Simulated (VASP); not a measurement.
# TiOs (Pm-3m) in VASP: single point with BLYP+D3(BJ)

Aim: the single point of TiOs with BLYP+D3(BJ).

Program: VASP 6.6.1. These are calculated values, not measurements. Logs are shortened: lines on timing, memory, paths and dates and some standing lists are left out, and cuts for length are marked.

### Step 1. The cell of the first run

The structure is cubic, space group Pm-3m (No. 221). Conventional cell: a = 3.056 Å, b = 3.056 Å, c = 3.056 Å, α = 90.00°, β = 90.00°, γ = 90.00°. Ti (site symmetry m-3m) has 8 Os at 2.65 Å and 6 Ti at 3.06 Å within 3.5 Å. Within 3.5 Å of Os (site symmetry m-3m) lie 8 Ti at 2.65 Å and 6 Os at 3.06 Å.

### Step 2. Single point, BLYP+D3(BJ)

INCAR

```
SYSTEM = TiOs
AGGAC = 1.0
AGGAX = 1.0
ALDAC = 0.0
ALDAX = 1.0
ALGO = Normal
EDIFF = 1E-6
ENCUT = 560
GGA = B5
GGA_COMPAT = .FALSE.
ISIF = 2
ISMEAR = -1
IVDW = 12
LASPH = .TRUE.
LCHARG = .FALSE.
LREAL = .FALSE.
LWAVE = .FALSE.
NBANDS = 21
NELM = 120
PREC = Accurate
SIGMA = 0.1
VDW_A1 = 0.4298
VDW_A2 = 4.2359
VDW_S6 = 1.0
VDW_S8 = 2.6996
```

KPOINTS

```
k-points
0
G
  10 10 10
  0 0 0
```

POSCAR

```
TiOs
1.0
    3.0561989365      0.0000000000      0.0000000000
    0.0000000000      3.0561989365      0.0000000000
    0.0000000000      0.0000000000      3.0561989365
Ti Os
1 1
Direct
    0.5000000000      0.5000000000      0.5000000000
    0.0000000000      0.0000000000      0.0000000000
```

Potentials or basis: VASP PAW PBE potentials, release 64 (Ti_sv, Os_sv_GW).

Launch:

```console
> cat potpaw_PBE.64/Ti_sv/POTCAR potpaw_PBE.64/Os_sv_GW/POTCAR > POTCAR
> mpirun -np 1 vasp_std > vasp.out
```

OUTCAR:

```text
SYSTEM = TiOs
   EDIFF = 1E-6
   ENCUT = 560
   GGA = B5
   ISIF = 2
   ISMEAR = -1
   IVDW = 12
   LASPH = .TRUE.
   LREAL = .FALSE.
   NELM = 120
   PREC = Accurate
 IVDW          = 12

 ion  position               nearest neighbor table
   1  0.500  0.500  0.500-   2 2.65   2 2.65   2 2.65   2 2.65   2 2.65   2 2.65   2 2.65   2 2.65

   2  0.000  0.000  0.000-   1 2.65   1 2.65   1 2.65   1 2.65   1 2.65   1 2.65   1 2.65   1 2.65

  LATTYP: Found a simple cubic cell.
 ALAT       =     3.0561989365

  Lattice vectors:

 A1 = (   3.0561989365,   0.0000000000,   0.0000000000)
 A2 = (   0.0000000000,   3.0561989365,   0.0000000000)
 A3 = (   0.0000000000,   0.0000000000,   3.0561989365)

Analysis of symmetry for initial positions (statically):
=====================================================================
 Subroutine PRICEL returns:
 Original cell was already a primitive cell.

 Routine SETGRP: Setting up the symmetry group for a
 simple cubic supercell.

 Subroutine GETGRP returns: Found 48 space group operations
 (whereof 48 operations were pure point group operations)
 out of a pool of 48 trial point group operations.

The static configuration has the point symmetry O_h .

Analysis of symmetry for dynamics (positions and initial velocities):
=====================================================================
 Subroutine PRICEL returns:
 Original cell was already a primitive cell.

 Routine SETGRP: Setting up the symmetry group for a
 simple cubic supercell.

 Subroutine GETGRP returns: Found 48 space group operations
 (whereof 48 operations were pure point group operations)
 out of a pool of 48 trial point group operations.

The dynamic configuration has the point symmetry O_h .

 Subroutine INISYM returns: Found 48 space group operations
 (whereof 48 operations are pure point group operations),
 and found     1 'primitive' translations

----------------------------------------------------------------------------------------

                                     Primitive cell

  volume of cell :      28.5460

  direct lattice vectors                    reciprocal lattice vectors
     3.056198936  0.000000000  0.000000000     0.327203831  0.000000000  0.000000000
     0.000000000  3.056198936  0.000000000     0.000000000  0.327203831  0.000000000
     0.000000000  0.000000000  3.056198936     0.000000000  0.000000000  0.327203831

  length of vectors
     3.056198936  3.056198936  3.056198936     0.327203831  0.327203831  0.327203831

  position of ions in fractional coordinates (direct lattice)
     0.500000000  0.500000000  0.500000000
     0.000000000  0.000000000  0.000000000

  ion indices of the primitive-cell ions
   primitive index   ion index
                 1           1
                 2           2

----------------------------------------------------------------------------------------

 KPOINTS: k-points

Automatic generation of k-mesh.
 Grid dimensions read from file:
 generate k-points for:   10   10   10

 Generating k-lattice:

  Cartesian coordinates                     Fractional coordinates (reciprocal lattice)
     0.032720383  0.000000000  0.000000000     0.100000000  0.000000000  0.000000000
     0.000000000  0.032720383  0.000000000     0.000000000  0.100000000  0.000000000
     0.000000000  0.000000000  0.032720383     0.000000000  0.000000000  0.100000000

  Length of vectors
     0.032720383  0.032720383  0.032720383

  Shift w.r.t. Gamma in fractional coordinates (k-lattice)
     0.000000000  0.000000000  0.000000000

 Subroutine IBZKPT returns following result:
 ===========================================

 Found     56 irreducible k-points:

 Following reciprocal coordinates:
            Coordinates               Weight
  0.000000  0.000000  0.000000      1.000000
  0.100000  0.000000  0.000000      6.000000
  0.200000  0.000000  0.000000      6.000000
  0.300000  0.000000  0.000000      6.000000
  0.400000  0.000000  0.000000      6.000000
  0.500000  0.000000  0.000000      3.000000
[... 16 lines left out ...]
  0.200000  0.100000  0.100000     24.000000
  0.300000  0.100000  0.100000     24.000000
 [... further k-points ...]
   k-points           NKPTS =     56   k-points in BZ     NKDIM =     56   number of bands    NBANDS=     21
   number of dos      NEDOS =    301   number of ions     NIONS =      2
   total plane-waves  NPLWV =  13824
   dimension x,y,z NGX =    24 NGY =   24 NGZ =   24
   dimension x,y,z NGXF=    48 NGYF=   48 NGZF=   48
   ions per type =               1   1
   NGX,Y,Z   is equivalent  to a cutoff of  13.06, 13.06, 13.06 a.u.
   NGXF,Y,Z  is equivalent  to a cutoff of  26.11, 26.11, 26.11 a.u.
 SYSTEM =  TiOs
   PREC   = accura    normal or accurate (medium, high low for compatibility)
   ISTART =      0    job   : 0-new  1-cont  2-samecut
   ICHARG =      2    charge: 1-file 2-atom 10-const
   ISPIN  =      1    spin polarized calculation?
   LNONCOLLINEAR =      F non collinear calculations
   LSORBIT =      F    spin-orbit coupling
   LASPH  =      T    aspherical Exc in radial PAW
   ENCUT  =  560.0 eV  41.16 Ry    6.42 a.u.   5.90  5.90  5.90*2*pi/ulx,y,z
   NELM   =    120;   NELMIN=  2; NELMDL= -5     # of ELM steps
   EDIFF  = 0.1E-05   stopping-criterion for ELM
   LREAL  =      F    real-space projection
   EDIFFG = 0.1E-04   stopping-criterion for IOM
   NSW    =      0    number of steps for IOM
   IBRION =     -1    ionic relax: 0-MD 1-quasi-New 2-CG
   NFREE  =      0    steps in history (QN), initial steepest desc. (CG)
   ISIF   =      2    stress and relaxation
   ISYM   =      2    0-nonsym 1-usesym 2-fastsym
   POTIM  = 0.5000    time-step for ionic-motion
   TEBEG  =    0.0;   TEEND  =   0.0 temperature during run
   PSTRESS=    0.0 pullay stress
   NELECT =      28.0000    total number of electrons
   NUPDOWN=      -1.0000    fix difference up-down
   EMIN   =  10.00;   EMAX   =-10.00  energy-range for DOS
   EFERMI =   0.00;   METHOD = LEGACY
   ISMEAR =    -1;   SIGMA  =   0.10  broadening in eV -4-tet -1-fermi 0-gaus
   EFERMI_NEDOS =   21; number of points for ismear=-14 and -15
   IALGO  =     38    algorithm
   IMIX   =      4    mixing-type and parameters
     AMIX     =   0.40;   BMIX     =  1.00
     AMIX_MAG =   1.60;   BMIX_MAG =  1.00
  volume/ion in A,a.u.               =      14.27        96.32
  Fermi-wavevector in a.u.,A,eV,Ry     =   1.626594  3.073817 35.998413  2.645809
  Thomas-Fermi vector in A             =   2.719528
   LORBIT       =      0    0 simple, 1 ext, 2 COOP (PROOUT), +10 PAW based schemes
   GGA     = B5    functional components
   LHFCALC =     F    Hartree Fock is set to
   AEXX    =    0.0000 exact exchange contribution
   IVDW    =    12    specifies the selected vdW correction
   LEPSILON=     F    determine dielectric tensor
   LRPA    =     F    only Hartree local field effects (RPA)
 non-spin polarized calculation
  energy-cutoff  :      560.00
  volume of cell :       28.55
 maximum number of plane-waves:       912
 NGX is ok and might be reduce to    24
   NGX = 11   NGY = 11   NGZ = 11

 number of electron      28.0000009 magnetization

 Free energy of the ion-electron system (eV)
  ---------------------------------------------------
  ext. energy  EPLUGINS =         0.00000000
  ---------------------------------------------------
  free energy    TOTEN  =       -18.95905537 eV

  energy without entropy =      -18.94735777  energy(sigma->0) =      -18.95320657

 E-fermi :  12.4559     XC(G=0): -12.8585

 val. band max:       12.3915771250   @ k =   0.5000   0.1000   0.1000
 cond. band min:      12.6035165637   @ k =   0.4000   0.1000   0.1000
 fundamental gap:      0.2119394386
 Fermi energy:        12.4559320734

 k-point     1 :       0.0000    0.0000    0.0000
  band No.  band energies     occupation
      1     -73.1320      2.00000
      2     -44.4359      2.00000
      3     -32.7482      2.00000
      4     -32.7482      2.00000
      5     -32.7482      2.00000
      6     -20.7285      2.00000
[... 13 lines left out ...]
     20      21.6757      0.00000
     21      21.6757      0.00000

 k-point     2 :       0.1000    0.0000    0.0000
  band No.  band energies     occupation
      1     -73.1315      2.00000
      2     -44.4343      2.00000
      3     -32.7630      2.00000
      4     -32.7464      2.00000
      5     -32.7464      2.00000
      6     -20.7549      2.00000
[... 13 lines left out ...]
     20      20.9115      0.00000
     21      22.3822      0.00000

 k-point     3 :       0.2000    0.0000    0.0000
  band No.  band energies     occupation
      1     -73.1300      2.00000
      2     -44.4299      2.00000
      3     -32.8011      2.00000
      4     -32.7414      2.00000
      5     -32.7414      2.00000
      6     -20.8237      2.00000
[... 13 lines left out ...]
     20      19.2457      0.00000
     21      24.0389      0.00000

 k-point     4 :       0.3000    0.0000    0.0000
  band No.  band energies     occupation
      1     -73.1279      2.00000
      2     -44.4245      2.00000
      3     -32.8478      2.00000
      4     -32.7350      2.00000
      5     -32.7350      2.00000
      6     -20.9077      2.00000
[... 13 lines left out ...]
     20      17.5104      0.00000
     21      26.0777      0.00000

 k-point     5 :       0.4000    0.0000    0.0000
  band No.  band energies     occupation
      1     -73.1265      2.00000
      2     -44.4202      2.00000
      3     -32.8854      2.00000
      4     -32.7300      2.00000
      5     -32.7300      2.00000
      6     -20.9750      2.00000
[... 13 lines left out ...]
     20      16.3510      0.00000
     21      28.0935      0.00000
[... 382 lines left out ...]
     20      16.6197      0.00000
     21      20.7885      0.00000

 k-point    22 :       0.1000    0.1000    0.1000
  band No.  band energies     occupation
      1     -73.1301      2.00000
      2     -44.4306      2.00000
      3     -32.7618      2.00000
      4     -32.7618      2.00000
      5     -32.7549      2.00000
      6     -20.7662      2.00000
[... 13 lines left out ...]
     20      22.0451      0.00000
     21      22.0451      0.00000

 k-point    23 :       0.2000    0.1000    0.1000
  band No.  band energies     occupation
      1     -73.1285      2.00000
      2     -44.4258      2.00000
      3     -32.7996      2.00000
      4     -32.7564      2.00000
      5     -32.7533      2.00000
      6     -20.8217      2.00000
[... 13 lines left out ...]
     20      20.3259      0.00000
     21      23.2759      0.00000

 k-point    24 :       0.3000    0.1000    0.1000
  band No.  band energies     occupation
      1     -73.1265      2.00000
      2     -44.4198      2.00000
      3     -32.8478      2.00000
      4     -32.7497      2.00000
      5     -32.7495      2.00000
      6     -20.8993      2.00000
[... 13 lines left out ...]
     20      18.4170      0.00000
     21      24.6590      0.00000

 [... further k-points ...]

------------------------ aborting loop because EDIFF is reached ----------------------------------------

 Edisp (eV)   -3.24529

 E8    (eV) :    -2.4977

  FORCE on cell =-STRESS in cart. coord.  units (eV):
  Direction    XX          YY          ZZ          XY          YZ          ZX
  --------------------------------------------------------------------------------------
  -------------------------------------------------------------------------------------
  Total      -0.00781    -0.00781    -0.00781     0.00000    -0.00000     0.00000
  in kB      -0.43809    -0.43809    -0.43809     0.00000    -0.00000     0.00000
  external pressure =       -0.44 kB  Pullay stress =        0.00 kB

 VOLUME and BASIS-vectors are now :
 -----------------------------------------------------------------------------
  energy-cutoff  :      560.00
  volume of cell :       28.55
      direct lattice vectors                 reciprocal lattice vectors
     3.056198936  0.000000000  0.000000000     0.327203831  0.000000000  0.000000000
     0.000000000  3.056198936  0.000000000     0.000000000  0.327203831  0.000000000
     0.000000000  0.000000000  3.056198936     0.000000000  0.000000000  0.327203831

 POSITION                                       TOTAL-FORCE (eV/Angst)
 -----------------------------------------------------------------------------------
      1.52810      1.52810      1.52810         0.000000      0.000000      0.000000
      0.00000      0.00000      0.00000         0.000000      0.000000      0.000000
 -----------------------------------------------------------------------------------
    total drift:                                0.000000      0.000000     -0.000000

  FREE ENERGIE OF THE ION-ELECTRON SYSTEM (eV)
  ---------------------------------------------------
  free  energy   TOTEN  =       -22.2043493890 eV

  energy  without entropy=      -22.1926517820  energy(sigma->0) =      -22.19850059
```

Run time: 31 s. Hardware: 1 thread of AMD EPYC 9R45 (Zen 5), shared host; peak memory 0.16 GiB.

Results:

```
Free energy                : -22.2043 eV
Pressure                   : 0.0 GPa
Band gap on the k mesh     : zero (bands 14 and 15 overlap by 1.60 eV)
Dispersion energy per atom : -1.623 eV
```

Levels at points of the mesh, in eV from the Fermi level:
```
           k point  band 12  band 13  band 14  band 15  band 16  band 17
(0.00, 0.00, 0.00)    -1.50    -1.50    -1.50     1.79     1.79     3.59
(0.50, 0.00, 0.00)    -1.77    -1.77    -0.98    -0.23     0.50     0.50
(0.50, 0.50, 0.00)    -3.37     1.04     1.17     1.17     1.18     2.06
(0.50, 0.50, 0.50)    -1.63    -1.63    -1.63     1.30     1.30     2.89
```

Caveat: the dispersion term is far too large for a dense solid, which distorts pressure and volume; the PAW data sets were made with another functional, which shifts forces and pressure a little; spin-orbit coupling is left out, which moves the levels of the heavy elements.

The gap in the log of VASP goes by the Fermi energy; the results here count the filled bands.